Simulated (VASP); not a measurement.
# AlBO3 (R-3c) in VASP: single point with r2SCAN

Aim: the single point of AlBO3 with r2SCAN.

All numbers are computed with VASP 6.6.1; they aren't measurements. Logs are shortened: lines on timing, memory, paths and dates and some standing lists are left out, and cuts for length are marked.

## 1. The cell of the first run

Symmetry: R-3c, No. 167, trigonal system. The conventional cell has a = 4.488 Å, b = 4.488 Å, c = 13.820 Å, α = 90.00°, β = 90.00°, γ = 120.00°. Al (site symmetry -3) has 6 O at 1.93 Å within 2.6 Å. Within 1.9 Å of B (site symmetry 32) lie 3 O at 1.39 Å. Within 2.0 Å of O (site symmetry 2) lie 1 B at 1.39 Å and 2 Al at 1.93 Å.

## 2. Single point, r2SCAN

POSCAR

```
AlBO3
1.0
    4.4881590000      0.0000000000      0.0000000000
   -2.2440790000      3.8868650000      0.0000000000
   -2.2440790000      1.2956220000      4.6066720000
Al B O
2 2 6
Direct
    0.0000000000      0.0000000000      0.0000000000
    0.5000000000      0.5000000000      0.5000000000
    0.2500000000      0.7500000000      0.7500000000
    0.7500000000      0.2500000000      0.2500000000
    0.9409600000      0.7500000000      0.7500000000
    0.2500000000      0.4409600000      0.7500000000
    0.5590400000      0.0590400000      0.7500000000
    0.0590400000      0.2500000000      0.2500000000
    0.7500000000      0.5590400000      0.2500000000
    0.4409600000      0.9409600000      0.2500000000
```

INCAR.step1

```
SYSTEM = AlBO3
  PREC = Accurate
  ENCUT = 520
  ISMEAR = -1
  SIGMA = 0.0497
  LREAL = .FALSE.
  LASPH = .TRUE.
  NELM = 80
  NBANDS = 35
  GGA = PE
  ALGO = Normal
  EDIFF = 1E-4
  LWAVE = .TRUE.
  LCHARG = .FALSE.
```

INCAR.step2

```
SYSTEM = AlBO3
  PREC = Accurate
  ENCUT = 520
  EDIFF = 1E-7
  ISMEAR = -1
  SIGMA = 0.0497
  LREAL = .FALSE.
  LASPH = .TRUE.
  NELM = 80
  ALGO = Normal
  ISIF = 2
  LWAVE = .FALSE.
  LCHARG = .TRUE.
  METAGGA = R2SCAN
  LMIXTAU = .TRUE.
  LELF = .TRUE.
  LVHAR = .TRUE.
  NBANDS = 35
  ISTART = 1
```

KPOINTS

```
regular mesh
0
G
  7 7 7
  0 0 0
```

Potentials or basis: VASP PAW PBE potentials, release 64 (Al, B, O).

Started as:

```sh
$ cat potpaw_PBE.64/Al/POTCAR potpaw_PBE.64/B/POTCAR potpaw_PBE.64/O/POTCAR > POTCAR
$ cp INCAR.step1 INCAR
$ mpirun -np 1 vasp_std > vasp.out
$ cp INCAR.step2 INCAR
$ mpirun -np 1 vasp_std > vasp.out
```

OUTCAR:

```text
SYSTEM = AlBO3
   PREC = Accurate
   ENCUT = 520
   EDIFF = 1E-7
   ISMEAR = -1
   LREAL = .FALSE.
   LASPH = .TRUE.
   NELM = 80
   ISIF = 2
   METAGGA = R2SCAN
   ISTART = 1

 ion  position               nearest neighbor table
   1  0.000  0.000  0.000-   7 1.93  10 1.93   8 1.93   5 1.93   9 1.93   6 1.93
   2  0.500  0.500  0.500-   6 1.93   9 1.93   7 1.93  10 1.93   5 1.93   8 1.93
   3  0.250  0.750  0.750-   5 1.39   6 1.39   7 1.39
   4  0.750  0.250  0.250-   8 1.39   9 1.39  10 1.39
   5  0.941  0.750  0.750-   3 1.39   1 1.93   2 1.93
   6  0.250  0.441  0.750-   3 1.39   2 1.93   1 1.93
   7  0.559  0.059  0.750-   3 1.39   1 1.93   2 1.93
   8  0.059  0.250  0.250-   4 1.39   1 1.93   2 1.93
   9  0.750  0.559  0.250-   4 1.39   2 1.93   1 1.93
  10  0.441  0.941  0.250-   4 1.39   1 1.93   2 1.93

  LATTYP: Found a trigonal (rhomboedric) cell.
 ALAT       =     5.2854486281
 COS(alpha) =     0.6394680444

  Lattice vectors:

 A1 = (  -0.0000000000,  -2.5912430000,   4.6066720000)
 A2 = (   2.2440800000,   1.2956220000,   4.6066720000)
 A3 = (  -2.2440790000,   1.2956220000,   4.6066720000)

Analysis of symmetry for initial positions (statically):
=====================================================================
 Subroutine PRICEL returns:
 Original cell was already a primitive cell.

 Routine SETGRP: Setting up the symmetry group for a
 trigonal (rhombohedral) supercell.

 Subroutine GETGRP returns: Found 12 space group operations
 (whereof  6 operations were pure point group operations)
 out of a pool of 12 trial point group operations.

The static configuration has the point symmetry S_6 .
 The point group associated with its full space group is D_3d.

Analysis of symmetry for dynamics (positions and initial velocities):
=====================================================================
 Subroutine PRICEL returns:
 Original cell was already a primitive cell.

 Routine SETGRP: Setting up the symmetry group for a
 trigonal (rhombohedral) supercell.

 Subroutine GETGRP returns: Found 12 space group operations
 (whereof  6 operations were pure point group operations)
 out of a pool of 12 trial point group operations.

The dynamic configuration has the point symmetry S_6 .
 The point group associated with its full space group is D_3d.

 Subroutine INISYM returns: Found 12 space group operations
 (whereof  6 operations are pure point group operations),
 and found     1 'primitive' translations

----------------------------------------------------------------------------------------

                                     Primitive cell

  volume of cell :      80.3628

  direct lattice vectors                    reciprocal lattice vectors
     4.488159000  0.000000000  0.000000000     0.222808506  0.128638347  0.072358791
    -2.244079000  3.886865000  0.000000000     0.000000000  0.257276751 -0.072358835
    -2.244079000  1.295622000  4.606672000     0.000000000  0.000000000  0.217076449

  length of vectors
     4.488159000  4.488163331  5.285447364     0.267258768  0.267258541  0.217076449

  position of ions in fractional coordinates (direct lattice)
     0.000000000  0.000000000  0.000000000
     0.500000000  0.500000000  0.500000000
     0.250000000  0.750000000  0.750000000
     0.750000000  0.250000000  0.250000000
     0.940960000  0.750000000  0.750000000
     0.250000000  0.440960000  0.750000000
     0.559040000  0.059040000  0.750000000
     0.059040000  0.250000000  0.250000000
     0.750000000  0.559040000  0.250000000
     0.440960000  0.940960000  0.250000000

  ion indices of the primitive-cell ions
   primitive index   ion index
                 1           1
                 2           2
                 3           3
                 4           4
                 5           5
                 6           6
                 7           7
                 8           8
                 9           9
                10          10

----------------------------------------------------------------------------------------

 KPOINTS: regular mesh

Automatic generation of k-mesh.
 Grid dimensions read from file:
 generate k-points for:    7    7    7

 Generating k-lattice:

  Cartesian coordinates                     Fractional coordinates (reciprocal lattice)
     0.031829787  0.018376907  0.010336970     0.142857143  0.000000000 -0.000000000
     0.000000000  0.036753822 -0.010336976     0.000000000  0.142857143 -0.000000000
     0.000000000  0.000000000  0.031010921     0.000000000  0.000000000  0.142857143

  Length of vectors
     0.038179824  0.038179792  0.031010921

  Shift w.r.t. Gamma in fractional coordinates (k-lattice)
     0.000000000  0.000000000  0.000000000

 Subroutine IBZKPT returns following result:
 ===========================================

 Found     44 irreducible k-points:

 Following reciprocal coordinates:
            Coordinates               Weight
  0.000000  0.000000  0.000000      1.000000
  0.142857 -0.000000 -0.000000      6.000000
  0.285714  0.000000 -0.000000      6.000000
  0.428571  0.000000 -0.000000      6.000000
  0.142857  0.142857 -0.000000      6.000000
  0.285714  0.142857 -0.000000     12.000000
[... 16 lines left out ...]
  0.142857  0.285714  0.142857     12.000000
  0.285714  0.285714  0.142857     12.000000
 [... further k-points ...]
   k-points           NKPTS =     44   k-points in BZ     NKDIM =     44   number of bands    NBANDS=     35
   number of dos      NEDOS =    301   number of ions     NIONS =     10
   total plane-waves  NPLWV =  51840
   dimension x,y,z NGX =    36 NGY =   36 NGZ =   40
   dimension x,y,z NGXF=    72 NGYF=   72 NGZF=   80
   ions per type =               2   2   6
   NGX,Y,Z   is equivalent  to a cutoff of  13.33, 13.33, 12.58 a.u.
   NGXF,Y,Z  is equivalent  to a cutoff of  26.67, 26.67, 25.16 a.u.
 SYSTEM =  AlBO3
   PREC   = accura    normal or accurate (medium, high low for compatibility)
   ISTART =      1    job   : 0-new  1-cont  2-samecut
   ICHARG =      0    charge: 1-file 2-atom 10-const
   ISPIN  =      1    spin polarized calculation?
   LNONCOLLINEAR =      F non collinear calculations
   LSORBIT =      F    spin-orbit coupling
   LASPH  =      T    aspherical Exc in radial PAW
   ENCUT  =  520.0 eV  38.22 Ry    6.18 a.u.   8.35  8.35  9.83*2*pi/ulx,y,z
   NELM   =     80;   NELMIN=  2; NELMDL=  0     # of ELM steps
   EDIFF  = 0.1E-06   stopping-criterion for ELM
   LREAL  =      F    real-space projection
   EDIFFG = 0.1E-05   stopping-criterion for IOM
   NSW    =      0    number of steps for IOM
   IBRION =     -1    ionic relax: 0-MD 1-quasi-New 2-CG
   NFREE  =      0    steps in history (QN), initial steepest desc. (CG)
   ISIF   =      2    stress and relaxation
   ISYM   =      2    0-nonsym 1-usesym 2-fastsym
   POTIM  = 0.5000    time-step for ionic-motion
   TEBEG  =    0.0;   TEEND  =   0.0 temperature during run
   PSTRESS=    0.0 pullay stress
   NELECT =      48.0000    total number of electrons
   NUPDOWN=      -1.0000    fix difference up-down
   EMIN   =  10.00;   EMAX   =-10.00  energy-range for DOS
   EFERMI =   0.00;   METHOD = LEGACY
   ISMEAR =    -1;   SIGMA  =   0.05  broadening in eV -4-tet -1-fermi 0-gaus
   EFERMI_NEDOS =   21; number of points for ismear=-14 and -15
   IALGO  =     38    algorithm
   IMIX   =      4    mixing-type and parameters
     AMIX     =   0.40;   BMIX     =  1.00
     AMIX_MAG =   1.60;   BMIX_MAG =  1.00
  volume/ion in A,a.u.               =       8.04        54.23
  Fermi-wavevector in a.u.,A,eV,Ry     =   1.378702  2.605368 25.862197  1.900818
  Thomas-Fermi vector in A             =   2.503739
   LORBIT       =      0    0 simple, 1 ext, 2 COOP (PROOUT), +10 PAW based schemes
   METAGGA = R2SCAN    functional components
   LHFCALC =     F    Hartree Fock is set to
   AEXX    =    0.0000 exact exchange contribution
   IVDW    =     0    specifies the selected vdW correction
   LEPSILON=     F    determine dielectric tensor
   LRPA    =     F    only Hartree local field effects (RPA)
 non-spin polarized calculation
  energy-cutoff  :      520.00
  volume of cell :       80.36
 maximum number of plane-waves:      2189
 NGX is ok and might be reduce to    36
   NGX = 17   NGY = 17   NGZ = 19

 number of electron      47.9999998 magnetization

 Free energy of the ion-electron system (eV)
  ---------------------------------------------------
  ext. energy  EPLUGINS =         0.00000000
  ---------------------------------------------------
  free energy    TOTEN  =       -93.75419893 eV

  energy without entropy =      -93.75419893  energy(sigma->0) =      -93.75419893

 E-fermi :   5.4573     XC(G=0): -12.1085

 val. band max:        4.4351745534   @ k =   0.0000   0.0000   0.0000
 cond. band min:      11.2422295078   @ k =   0.0000   0.0000   0.2857
 fundamental gap:      6.8070549544
 Fermi energy:         5.4573230533

 k-point     1 :       0.0000    0.0000    0.0000
  band No.  band energies     occupation
      1     -16.8965      2.00000
      2     -15.3253      2.00000
      3     -14.1305      2.00000
      4     -14.1305      2.00000
      5     -13.9806      2.00000
      6     -13.9806      2.00000
[... 27 lines left out ...]
     34      19.6693      0.00000
     35      19.6695      0.00000

 k-point     2 :       0.1429   -0.0000   -0.0000
  band No.  band energies     occupation
      1     -16.7883      2.00000
      2     -15.2958      2.00000
      3     -14.2512      2.00000
      4     -14.1702      2.00000
      5     -14.0213      2.00000
      6     -14.0193      2.00000
[... 27 lines left out ...]
     34      19.3881      0.00000
     35      19.5679      0.00000

 k-point     3 :       0.2857    0.0000   -0.0000
  band No.  band energies     occupation
      1     -16.4790      2.00000
      2     -15.2764      2.00000
      3     -14.5114      2.00000
      4     -14.2560      2.00000
      5     -14.1360      2.00000
      6     -14.1176      2.00000
[... 27 lines left out ...]
     34      19.4028      0.00000
     35      19.7646      0.00000

 k-point     4 :       0.4286    0.0000   -0.0000
  band No.  band energies     occupation
      1     -16.0209      2.00000
      2     -15.5323      2.00000
      3     -14.5736      2.00000
      4     -14.4057      2.00000
      5     -14.2255      2.00000
      6     -14.2041      2.00000
[... 27 lines left out ...]
     34      19.1814      0.00000
     35      19.6310      0.00000

 k-point     5 :       0.1429    0.1429   -0.0000
  band No.  band energies     occupation
      1     -16.6001      2.00000
      2     -15.2338      2.00000
      3     -14.3563      2.00000
      4     -14.3085      2.00000
      5     -14.1565      2.00000
      6     -14.0517      2.00000
[... 638 lines left out ...]
 k-point    22 :      -0.2857   -0.0000    0.1429
  band No.  band energies     occupation
      1     -16.4998      2.00000
      2     -15.2306      2.00000
      3     -14.4077      2.00000
      4     -14.3392      2.00000
      5     -14.2643      2.00000
      6     -14.0344      2.00000
[... 27 lines left out ...]
     34      19.1788      0.00000
     35      19.2466      0.00000

 k-point    23 :       0.1429    0.2857    0.1429
  band No.  band energies     occupation
      1     -16.2173      2.00000
      2     -15.2581      2.00000
      3     -14.5144      2.00000
      4     -14.4708      2.00000
      5     -14.4060      2.00000
      6     -14.0720      2.00000
[... 27 lines left out ...]
     34      19.1677      0.00000
     35      19.2126      0.00000

 k-point    24 :       0.2857    0.2857    0.1429
  band No.  band energies     occupation
      1     -15.8159      2.00000
      2     -15.4360      2.00000
      3     -14.6706      2.00000
      4     -14.6472      2.00000
      5     -14.3226      2.00000
      6     -14.1825      2.00000
[... 27 lines left out ...]
     34      18.7741      0.00000
     35      19.7368      0.00000

 [... further k-points ...]

------------------------ aborting loop because EDIFF is reached ----------------------------------------

  FORCE on cell =-STRESS in cart. coord.  units (eV):
  Direction    XX          YY          ZZ          XY          YZ          ZX
  --------------------------------------------------------------------------------------
  -------------------------------------------------------------------------------------
  Total       -2.4953834     -2.4953902     -1.5264972     -0.0000003     -0.0000001     -0.0000001
  in kB      -49.7499768    -49.7501122    -30.4334796     -0.0000064     -0.0000022     -0.0000022
  external PRESSURE =     -43.3111896 kB  Pullay stress =       0.0000000 kB

 VOLUME and BASIS-vectors are now :
 -----------------------------------------------------------------------------
  energy-cutoff  :      520.00
  volume of cell :       80.36
      direct lattice vectors                 reciprocal lattice vectors
     4.488159000  0.000000000  0.000000000     0.222808506  0.128638347  0.072358791
    -2.244079000  3.886865000  0.000000000     0.000000000  0.257276751 -0.072358835
    -2.244079000  1.295622000  4.606672000     0.000000000  0.000000000  0.217076449

 POSITION                                       TOTAL-FORCE (eV/Angst)
 -----------------------------------------------------------------------------------
      0.00000      0.00000      0.00000         0.000000     -0.000000     -0.000000
      0.00000      2.59124      2.30334         0.000000     -0.000000     -0.000000
     -2.24408      3.88687      3.45500         0.000000     -0.000000     -0.000000
      2.24408      1.29562      1.15167         0.000000     -0.000000     -0.000000
      0.85706      3.88687      3.45500         0.194366     -0.000000     -0.000000
     -1.55057      2.68567      3.45500        -0.097183      0.168326      0.000000
      0.69351      1.20120      3.45500        -0.097183     -0.168326      0.000000
     -0.85706      1.29562      1.15167        -0.194366     -0.000000     -0.000000
      1.55057      2.49682      1.15167         0.097183     -0.168326     -0.000000
     -0.69351      3.98129      1.15167         0.097183      0.168326      0.000000
 -----------------------------------------------------------------------------------
    total drift:                               -0.000000     -0.000000      0.000000

  FREE ENERGIE OF THE ION-ELECTRON SYSTEM (eV)
  ---------------------------------------------------
  free  energy   TOTEN  =       -93.7541989314 eV

  energy  without entropy=      -93.7541989313  energy(sigma->0) =      -93.75419893
```

It took 18 min on 1 thread of AMD EPYC 7R43 (Zen 3), shared host; peak memory 0.24 GiB.

Results:

```
Free energy            : -93.7542 eV
Pressure               : -4.3 GPa
Largest force          : 0.194 eV/Å
Band gap on the k mesh : 6.81 eV (least direct gap 6.88 eV)
```

Forces on the atoms (eV/Å):
```
Al   0.000  0.000  0.000
Al   0.000  0.000  0.000
B    0.000  0.000  0.000
B    0.000  0.000  0.000
O    0.194  0.000  0.000
O   -0.097  0.168  0.000
O   -0.097 -0.168  0.000
O   -0.194  0.000  0.000
O    0.097 -0.168  0.000
O    0.097  0.168  0.000
```

Levels at points of the mesh, in eV from the valence-band top:
```
           k point  band 20  band 21  band 22  band 23  band 24  band 25  band 26  band 27  band 28  band 29
(0.00, 0.00, 0.00)    -1.09    -1.09    -0.82     0.00     0.00     7.00     7.21     9.50    11.90    12.54
```

Caveat: the cell stands under tension; the PAW data sets were made with another functional, which shifts forces and pressure a little. r2SCAN opens gaps a little over a GGA but as a rule still falls short of measured ones.
